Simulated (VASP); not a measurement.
## CdSe (zinc blende): computed properties

These are PBE GGA, VASP's PBE PAW potentials (set 64) (plane waves; VASP) values and carry that method's errors.

* **space group**: F-43m (216)
* **cell**: a = 6.191 Å, b = 6.191 Å, c = 6.191 Å, α = 90.00°, β = 90.00°, γ = 90.00°
* **volume per atom**: 29.67 Å^3/atom
* **band gap (over mesh and band path)**: 0.50 eV
* **smallest direct gap (over mesh and band path)**: 0.50 eV
* **Hill bulk modulus**: 45.9 GPa
* **Hill shear modulus**: 14.8 GPa
* **Poisson's ratio**: 0.355
* **band-edge character**: direct, Γ to Γ
* **density**: 5.36 g/cm³
* **optical Γ-point spectrum**: 157 (×3) cm⁻¹ (without LO–TO splitting, which raises the LO mode in this polar crystal)
* **C11**: 57.2 GPa
* **C12**: 40.2 GPa
* **C44**: 21.4 GPa

```
CdSe
1.0
    0.00000     3.09567     3.09567
    3.09567     0.00000     3.09567
    3.09567     3.09567     0.00000
Cd Se
1 1
Direct
  0.00000   0.00000   0.00000
  0.25000   0.25000   0.25000
```

Measured: a 6.077 Å (computed value off by +1.9 %), as given by arXiv:1206.3780. The calculation is for a static lattice, while the measured a holds thermal and zero-point effects, which expand the lattice and so hide a part of PBE's overestimate.

The compound is CdSe in the zinc blende structure, whereas wurtzite is the usual form. It was relaxed first, which changed the volume by +7 %. Symmetry was kept, so distortions that lower it aren't found.
